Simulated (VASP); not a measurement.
# YIr2 (Fd-3m) in VASP: a series of runs

Runs on YIr2. Level: PBEsol. Tasks: single point.

All numbers are computed with VASP 6.6.1; they aren't measurements. Logs are shortened: lines on timing, memory, paths and dates and some standing lists are left out, and cuts for length are marked.

## (1) Starting point

Symmetry: Fd-3m, No. 227, cubic system. The conventional cell has a = 7.567 Å, b = 7.567 Å, c = 7.567 Å, α = 90.00°, β = 90.00°, γ = 90.00°. Y (site symmetry -43m) has 12 Ir at 3.14 Å and 4 Y at 3.28 Å as nearest neighbours. Ir (site symmetry -3m) is surrounded by 6 Ir at 2.68 Å.

## (2) Single point, PBEsol

INCAR reads:

```
SYSTEM = YIr2
PREC = Accurate
ENCUT = 520
EDIFF = 1E-7
ISMEAR = 0
SIGMA = 0.1
LREAL = .FALSE.
LASPH = .TRUE.
NELM = 80
ALGO = Fast
ISIF = 2
LWAVE = .FALSE.
LCHARG = .FALSE.
GGA = PS
NBANDS = 38
```

KPOINTS reads:

```
Automatic mesh
0
G
  8 8 8
  0 0 0
```

POSCAR reads:

```
YIr2
1.0
    0.0000000000      3.7836756463      3.7836756463
    3.7836756463      0.0000000000      3.7836756463
    3.7836756463      3.7836756463      0.0000000000
Y Ir
2 4
Direct
    0.5000000000      0.5000000000      0.5000000000
    0.7500000000      0.7500000000      0.7500000000
    0.1250000000      0.1250000000      0.1250000000
    0.6250000000      0.1250000000      0.1250000000
    0.1250000000      0.1250000000      0.6250000000
    0.1250000000      0.6250000000      0.1250000000
```

Potentials or basis: VASP PAW PBE potentials, release 64 (Y_sv, Ir).

Started as:

```
$ cat potpaw_PBE.64/Y_sv/POTCAR potpaw_PBE.64/Ir/POTCAR > POTCAR
$ mpirun -np 1 vasp_std > vasp.out
```

OUTCAR:

```text
SYSTEM = YIr2
   PREC = Accurate
   ENCUT = 520
   EDIFF = 1E-7
   ISMEAR = 0
   LREAL = .FALSE.
   LASPH = .TRUE.
   NELM = 80
   ISIF = 2
   GGA = PS

 ion  position               nearest neighbor table
   1  0.500  0.500  0.500-   3 3.14   3 3.14   3 3.14   4 3.14   5 3.14   6 3.14   6 3.14   4 3.14
                             6 3.14   5 3.14   4 3.14   5 3.14   2 3.28   2 3.28   2 3.28   2 3.28
   2  0.750  0.750  0.750-   4 3.14   5 3.14   6 3.14   3 3.14   3 3.14   3 3.14   4 3.14   4 3.14
                             5 3.14   6 3.14   5 3.14   6 3.14   1 3.28   1 3.28   1 3.28   1 3.28
   3  0.125  0.125  0.125-   4 2.68   5 2.68   6 2.68   5 2.68   6 2.68   4 2.68   1 3.14   2 3.14
                             1 3.14   2 3.14   1 3.14   2 3.14
   4  0.625  0.125  0.125-   3 2.68   5 2.68   6 2.68   3 2.68   5 2.68   6 2.68   1 3.14   2 3.14
                             2 3.14   1 3.14   2 3.14   1 3.14
   5  0.125  0.125  0.625-   3 2.68   3 2.68   4 2.68   6 2.68   6 2.68   4 2.68   1 3.14   2 3.14
                             1 3.14   2 3.14   1 3.14   2 3.14
   6  0.125  0.625  0.125-   3 2.68   5 2.68   3 2.68   4 2.68   5 2.68   4 2.68   1 3.14   2 3.14
                             1 3.14   2 3.14   1 3.14   2 3.14

  LATTYP: Found a face centered cubic cell.
 ALAT       =     7.5673512926

  Lattice vectors:

 A1 = (   0.0000000000,   3.7836756463,   3.7836756463)
 A2 = (   3.7836756463,   0.0000000000,   3.7836756463)
 A3 = (   3.7836756463,   3.7836756463,   0.0000000000)

Analysis of symmetry for initial positions (statically):
=====================================================================
 Subroutine PRICEL returns:
 Original cell was already a primitive cell.

 Routine SETGRP: Setting up the symmetry group for a
 face centered cubic supercell.

 Subroutine GETGRP returns: Found 48 space group operations
 (whereof 24 operations were pure point group operations)
 out of a pool of 48 trial point group operations.

The static configuration has the point symmetry T_d .
 The point group associated with its full space group is O_h .

Analysis of symmetry for dynamics (positions and initial velocities):
=====================================================================
 Subroutine PRICEL returns:
 Original cell was already a primitive cell.

 Routine SETGRP: Setting up the symmetry group for a
 face centered cubic supercell.

 Subroutine GETGRP returns: Found 48 space group operations
 (whereof 24 operations were pure point group operations)
 out of a pool of 48 trial point group operations.

The dynamic configuration has the point symmetry T_d .
 The point group associated with its full space group is O_h .

[... 114 lines left out ...]
   POTIM  = 0.5000    time-step for ionic-motion
   TEBEG  =    0.0;   TEEND  =   0.0 temperature during run
   PSTRESS=    0.0 pullay stress
   NELECT =      58.0000    total number of electrons
   NUPDOWN=      -1.0000    fix difference up-down
   EMIN   =  10.00;   EMAX   =-10.00  energy-range for DOS
   EFERMI =   0.00;   METHOD = LEGACY
   ISMEAR =     0;   SIGMA  =   0.10  broadening in eV -4-tet -1-fermi 0-gaus
   EFERMI_NEDOS =   21; number of points for ismear=-14 and -15
   IALGO  =     68    algorithm
   IMIX   =      4    mixing-type and parameters
     AMIX     =   0.40;   BMIX     =  1.00
     AMIX_MAG =   1.60;   BMIX_MAG =  1.00
  volume/ion in A,a.u.               =      18.06       121.85
  Fermi-wavevector in a.u.,A,eV,Ry     =   1.329312  2.512035 24.042453  1.767070
  Thomas-Fermi vector in A             =   2.458484
   LORBIT       =      0    0 simple, 1 ext, 2 COOP (PROOUT), +10 PAW based schemes
   GGA     = PS    functional components
   LHFCALC =     F    Hartree Fock is set to
   AEXX    =    0.0000 exact exchange contribution
   IVDW    =     0    specifies the selected vdW correction
   LEPSILON=     F    determine dielectric tensor
   LRPA    =     F    only Hartree local field effects (RPA)
 non-spin polarized calculation
 RMM-DIIS sequential band-by-band and
 Gauss-broadening in eV      SIGMA  =   0.10
  energy-cutoff  :      520.00
  volume of cell :      108.34
 maximum number of plane-waves:      2938
   NGX = 19   NGY = 19   NGZ = 19

 number of electron      58.0000005 magnetization

 Free energy of the ion-electron system (eV)
  ---------------------------------------------------
  ext. energy  EPLUGINS =         0.00000000
  ---------------------------------------------------
  free energy    TOTEN  =       -57.68307735 eV

  energy without entropy =      -57.66879637  energy(sigma->0) =      -57.67593686

 E-fermi :   6.8869     XC(G=0): -12.4362

 val. band max:        6.8626933586   @ k =   0.2500   0.2500   0.0000
 cond. band min:       6.9098262264   @ k =   0.0000   0.0000   0.0000
 fundamental gap:      0.0471328678
 Fermi energy:         6.8868838788

 k-point     1 :       0.0000    0.0000    0.0000
  band No.  band energies     occupation
      1     -35.2790      2.00000
      2     -35.1459      2.00000
      3     -15.4957      2.00000
      4     -15.4957      2.00000
      5     -15.4957      2.00000
      6     -15.1266      2.00000
[... 973 lines left out ...]
     37      10.1335      0.00000
     38      10.4831      0.00000

 [... further k-points ...]

------------------------ aborting loop because EDIFF is reached ----------------------------------------

  FORCE on cell =-STRESS in cart. coord.  units (eV):
  Direction    XX          YY          ZZ          XY          YZ          ZX
  --------------------------------------------------------------------------------------
  -------------------------------------------------------------------------------------
  Total       -3.9707509     -3.9707509     -3.9707509     -0.0000000     -0.0000000      0.0000000
  in kB      -58.7234463    -58.7234463    -58.7234463     -0.0000000     -0.0000000      0.0000000
  external PRESSURE =     -58.7234463 kB  Pullay stress =       0.0000000 kB

 VOLUME and BASIS-vectors are now :
 -----------------------------------------------------------------------------
  energy-cutoff  :      520.00
  volume of cell :      108.34
      direct lattice vectors                 reciprocal lattice vectors
     0.000000000  3.783675646  3.783675646    -0.132146634  0.132146634  0.132146634
     3.783675646  0.000000000  3.783675646     0.132146634 -0.132146634  0.132146634
     3.783675646  3.783675646  0.000000000     0.132146634  0.132146634 -0.132146634

 POSITION                                       TOTAL-FORCE (eV/Angst)
 -----------------------------------------------------------------------------------
      3.78368      3.78368      3.78368        -0.000000     -0.000000     -0.000000
      5.67551      5.67551      5.67551         0.000000      0.000000      0.000000
      0.94592      0.94592      0.94592         0.000000      0.000000     -0.000000
      0.94592      2.83776      2.83776         0.000000      0.000000     -0.000000
      2.83776      2.83776      0.94592         0.000000      0.000000     -0.000000
      2.83776      0.94592      2.83776         0.000000      0.000000     -0.000000
 -----------------------------------------------------------------------------------
    total drift:                               -0.000000     -0.000000      0.000000

  FREE ENERGIE OF THE ION-ELECTRON SYSTEM (eV)
  ---------------------------------------------------
  free  energy   TOTEN  =       -57.6830773481 eV

  energy  without entropy=      -57.6687963729  energy(sigma->0) =      -57.67593686
```

Wall time 2.5 min (1 thread of Intel Xeon 6975P-C (Granite Rapids), shared host); peak memory 0.32 GiB.

What came out:

```yaml
Free_energy: -57.6831 eV
Pressure: -5.9 GPa
Band_gap_on_the_k_mesh: none (metal or under the smearing width)
```

Caveat: the PAW data sets were made with another functional, which shifts forces and pressure a little.

## (3) Single point, PBEsol

This run uses another cell than the first one, of 18.58 Å³/atom, 1.029 times its volume.

INCAR reads:

```
SYSTEM = YIr2
PREC     = Accurate       ! precision mode
ENCUT    = 520            ! plane-wave cutoff, eV
EDIFF    = 1E-7           ! SCF threshold, eV
ISMEAR   = 0              ! smearing method
SIGMA    = 0.1            ! smearing width, eV
LREAL    = .FALSE.        ! projectors in reciprocal space
LASPH    = .TRUE.         ! aspherical terms in the spheres
NELM     = 100            ! most SCF steps
ALGO     = Fast           ! electronic algorithm
ISIF     = 2              ! what is computed and relaxed
LWAVE    = .FALSE.        ! write WAVECAR
LCHARG   = .FALSE.        ! write CHGCAR
GGA      = PS             ! functional
NBANDS   = 38             ! bands
```

KPOINTS reads:

```
regular mesh
0
G
  8 8 8
  0 0 0
```

POSCAR, as its differences from that of step 2:

```diff
@@ -2,5 +2,5 @@
 1.0
-    0.0000000000      3.7836756463      3.7836756463
-    3.7836756463      0.0000000000      3.7836756463
-    3.7836756463      3.7836756463      0.0000000000
+    0.0000000000      3.8200593749      3.8200593749
+    3.8200593749      0.0000000000      3.8200593749
+    3.8200593749      3.8200593749      0.0000000000
 Y Ir
```

Potentials or basis: VASP PAW PBE potentials, release 64 (Y_sv, Ir).

Started as:

```
$ cat potpaw_PBE.64/Y_sv/POTCAR potpaw_PBE.64/Ir/POTCAR > POTCAR
$ mpirun -np 1 vasp_std > vasp.out
```

OUTCAR:

```text
SYSTEM = YIr2
   PREC = Accurate
   ENCUT = 520
   EDIFF = 1E-7
   ISMEAR = 0
   LREAL = .FALSE.
   LASPH = .TRUE.
   NELM = 100
   ISIF = 2
   GGA = PS

 ion  position               nearest neighbor table
   1  0.500  0.500  0.500-   3 3.17   5 3.17   3 3.17   5 3.17   3 3.17   4 3.17   6 3.17   4 3.17
                             6 3.17   6 3.17   5 3.17   4 3.17   2 3.31   2 3.31   2 3.31   2 3.31
   2  0.750  0.750  0.750-   4 3.17   6 3.17   3 3.17   4 3.17   6 3.17   3 3.17   5 3.17   3 3.17
                             5 3.17   4 3.17   5 3.17   6 3.17   1 3.31   1 3.31   1 3.31   1 3.31
   3  0.125  0.125  0.125-   4 2.70   5 2.70   6 2.70   5 2.70   6 2.70   4 2.70   1 3.17   2 3.17
                             1 3.17   2 3.17   1 3.17   2 3.17
   4  0.625  0.125  0.125-   3 2.70   5 2.70   6 2.70   3 2.70   5 2.70   6 2.70   2 3.17   2 3.17
                             1 3.17   1 3.17   2 3.17   1 3.17
   5  0.125  0.125  0.625-   3 2.70   3 2.70   4 2.70   6 2.70   6 2.70   4 2.70   1 3.17   2 3.17
                             1 3.17   2 3.17   1 3.17   2 3.17
   6  0.125  0.625  0.125-   3 2.70   5 2.70   3 2.70   4 2.70   5 2.70   4 2.70   2 3.17   2 3.17
                             1 3.17   1 3.17   1 3.17   2 3.17

  LATTYP: Found a face centered cubic cell.
 ALAT       =     7.6401187498

  Lattice vectors:

 A1 = (   0.0000000000,   3.8200593749,   3.8200593749)
 A2 = (   3.8200593749,   0.0000000000,   3.8200593749)
 A3 = (   3.8200593749,   3.8200593749,   0.0000000000)

Analysis of symmetry for initial positions (statically):
=====================================================================
 Subroutine PRICEL returns:
 Original cell was already a primitive cell.

 Routine SETGRP: Setting up the symmetry group for a
 face centered cubic supercell.

 Subroutine GETGRP returns: Found 48 space group operations
 (whereof 24 operations were pure point group operations)
 out of a pool of 48 trial point group operations.

The static configuration has the point symmetry T_d .
 The point group associated with its full space group is O_h .

Analysis of symmetry for dynamics (positions and initial velocities):
=====================================================================
 Subroutine PRICEL returns:
 Original cell was already a primitive cell.

 Routine SETGRP: Setting up the symmetry group for a
 face centered cubic supercell.

 Subroutine GETGRP returns: Found 48 space group operations
 (whereof 24 operations were pure point group operations)
 out of a pool of 48 trial point group operations.

The dynamic configuration has the point symmetry T_d .
 The point group associated with its full space group is O_h .

 Subroutine INISYM returns: Found 48 space group operations
 (whereof 24 operations are pure point group operations),
 and found     1 'primitive' translations

----------------------------------------------------------------------------------------

                                     Primitive cell

  volume of cell :     111.4911

  direct lattice vectors                    reciprocal lattice vectors
     0.000000000  3.820059375  3.820059375    -0.130888018  0.130888018  0.130888018
     3.820059375  0.000000000  3.820059375     0.130888018 -0.130888018  0.130888018
     3.820059375  3.820059375  0.000000000     0.130888018  0.130888018 -0.130888018

  length of vectors
[... 47 lines left out ...]
  0.000000  0.000000  0.000000      1.000000
  0.125000  0.000000  0.000000      8.000000
  0.250000  0.000000  0.000000      8.000000
  0.375000  0.000000  0.000000      8.000000
  0.500000  0.000000  0.000000      4.000000
  0.125000  0.125000  0.000000      6.000000
[... 16 lines left out ...]
  0.500000  0.250000  0.125000     48.000000
 -0.375000  0.250000  0.125000     24.000000
 [... further k-points ...]
   k-points           NKPTS =     29   k-points in BZ     NKDIM =     29   number of bands    NBANDS=     38
   number of dos      NEDOS =    301   number of ions     NIONS =      6
   total plane-waves  NPLWV =  64000
   dimension x,y,z NGX =    40 NGY =   40 NGZ =   40
   dimension x,y,z NGXF=    80 NGYF=   80 NGZF=   80
   ions per type =               2   4
   NGX,Y,Z   is equivalent  to a cutoff of  12.31, 12.31, 12.31 a.u.
   NGXF,Y,Z  is equivalent  to a cutoff of  24.62, 24.62, 24.62 a.u.
 SYSTEM =  YIr2
   PREC   = accura    normal or accurate (medium, high low for compatibility)
   ISTART =      0    job   : 0-new  1-cont  2-samecut
   ICHARG =      2    charge: 1-file 2-atom 10-const
   ISPIN  =      1    spin polarized calculation?
   LNONCOLLINEAR =      F non collinear calculations
   LSORBIT =      F    spin-orbit coupling
   LASPH  =      T    aspherical Exc in radial PAW
   ENCUT  =  520.0 eV  38.22 Ry    6.18 a.u.  10.04 10.04 10.04*2*pi/ulx,y,z
   NELM   =    100;   NELMIN=  2; NELMDL= -5     # of ELM steps
   EDIFF  = 0.1E-06   stopping-criterion for ELM
   LREAL  =      F    real-space projection
   EDIFFG = 0.1E-05   stopping-criterion for IOM
   NSW    =      0    number of steps for IOM
   IBRION =     -1    ionic relax: 0-MD 1-quasi-New 2-CG
   NFREE  =      0    steps in history (QN), initial steepest desc. (CG)
   ISIF   =      2    stress and relaxation
   ISYM   =      2    0-nonsym 1-usesym 2-fastsym
   POTIM  = 0.5000    time-step for ionic-motion
   TEBEG  =    0.0;   TEEND  =   0.0 temperature during run
   PSTRESS=    0.0 pullay stress
   NELECT =      58.0000    total number of electrons
   NUPDOWN=      -1.0000    fix difference up-down
   EMIN   =  10.00;   EMAX   =-10.00  energy-range for DOS
   EFERMI =   0.00;   METHOD = LEGACY
   ISMEAR =     0;   SIGMA  =   0.10  broadening in eV -4-tet -1-fermi 0-gaus
   EFERMI_NEDOS =   21; number of points for ismear=-14 and -15
   IALGO  =     68    algorithm
   IMIX   =      4    mixing-type and parameters
     AMIX     =   0.40;   BMIX     =  1.00
     AMIX_MAG =   1.60;   BMIX_MAG =  1.00
  volume/ion in A,a.u.               =      18.58       125.40
  Fermi-wavevector in a.u.,A,eV,Ry     =   1.316651  2.488110 23.586655  1.733570
  Thomas-Fermi vector in A             =   2.446748
   LORBIT       =      0    0 simple, 1 ext, 2 COOP (PROOUT), +10 PAW based schemes
   GGA     = PS    functional components
   LHFCALC =     F    Hartree Fock is set to
   AEXX    =    0.0000 exact exchange contribution
   IVDW    =     0    specifies the selected vdW correction
   LEPSILON=     F    determine dielectric tensor
   LRPA    =     F    only Hartree local field effects (RPA)
 non-spin polarized calculation
 RMM-DIIS sequential band-by-band and
 Gauss-broadening in eV      SIGMA  =   0.10
  energy-cutoff  :      520.00
  volume of cell :      111.49
 maximum number of plane-waves:      3028
   NGX = 21   NGY = 21   NGZ = 21

 number of electron      58.0000004 magnetization

 Free energy of the ion-electron system (eV)
  ---------------------------------------------------
  ext. energy  EPLUGINS =         0.00000000
  ---------------------------------------------------
  free energy    TOTEN  =       -57.51651849 eV

  energy without entropy =      -57.50202222  energy(sigma->0) =      -57.50927036

 E-fermi :   6.5814     XC(G=0): -12.2841

 val. band max:        6.5493912076   @ k =   0.2500   0.2500   0.0000
 cond. band min:       6.6097044251   @ k =   0.0000   0.0000   0.0000
 fundamental gap:      0.0603132175
 Fermi energy:         6.5813981105

 k-point     1 :       0.0000    0.0000    0.0000
  band No.  band energies     occupation
      1     -35.6718      2.00000
      2     -35.5536      2.00000
      3     -15.8569      2.00000
      4     -15.8569      2.00000
      5     -15.8569      2.00000
      6     -15.5204      2.00000
[... 973 lines left out ...]
     37       9.7490      0.00000
     38      10.0800      0.00000

 [... further k-points ...]
[... 5 lines left out ...]
  --------------------------------------------------------------------------------------
  -------------------------------------------------------------------------------------
  Total       -7.6402795     -7.6402795     -7.6402795      0.0000000      0.0000000      0.0000000
  in kB     -109.7942239   -109.7942239   -109.7942239      0.0000000      0.0000000      0.0000000
  external PRESSURE =    -109.7942239 kB  Pullay stress =       0.0000000 kB

 VOLUME and BASIS-vectors are now :
 -----------------------------------------------------------------------------
  energy-cutoff  :      520.00
  volume of cell :      111.49
      direct lattice vectors                 reciprocal lattice vectors
     0.000000000  3.820059375  3.820059375    -0.130888018  0.130888018  0.130888018
     3.820059375  0.000000000  3.820059375     0.130888018 -0.130888018  0.130888018
     3.820059375  3.820059375  0.000000000     0.130888018  0.130888018 -0.130888018

 POSITION                                       TOTAL-FORCE (eV/Angst)
 -----------------------------------------------------------------------------------
      3.82006      3.82006      3.82006         0.000000     -0.000000     -0.000000
      5.73009      5.73009      5.73009         0.000000      0.000000      0.000000
      0.95501      0.95501      0.95501        -0.000000      0.000000     -0.000000
      0.95501      2.86504      2.86504        -0.000000      0.000000      0.000000
      2.86504      2.86504      0.95501        -0.000000      0.000000     -0.000000
      2.86504      0.95501      2.86504        -0.000000      0.000000     -0.000000
 -----------------------------------------------------------------------------------
    total drift:                               -0.000000     -0.000000      0.000000

  FREE ENERGIE OF THE ION-ELECTRON SYSTEM (eV)
  ---------------------------------------------------
  free  energy   TOTEN  =       -57.5165184932 eV

  energy  without entropy=      -57.5020222221  energy(sigma->0) =      -57.50927036
```

Run time: 3.2 min. Hardware: 1 thread of Intel Xeon 6975P-C (Granite Rapids), shared host; peak memory 0.32 GiB.

What came out:

| Property | Result |
| --- | --- |
| Free energy | -57.5165 eV |
| Pressure | -11.0 GPa |
| Band gap on the k mesh | none (metal or under the smearing width) |

Caveat: the PAW data sets were made with another functional, which shifts forces and pressure a little.

(Part 1 of 2 ends here.)
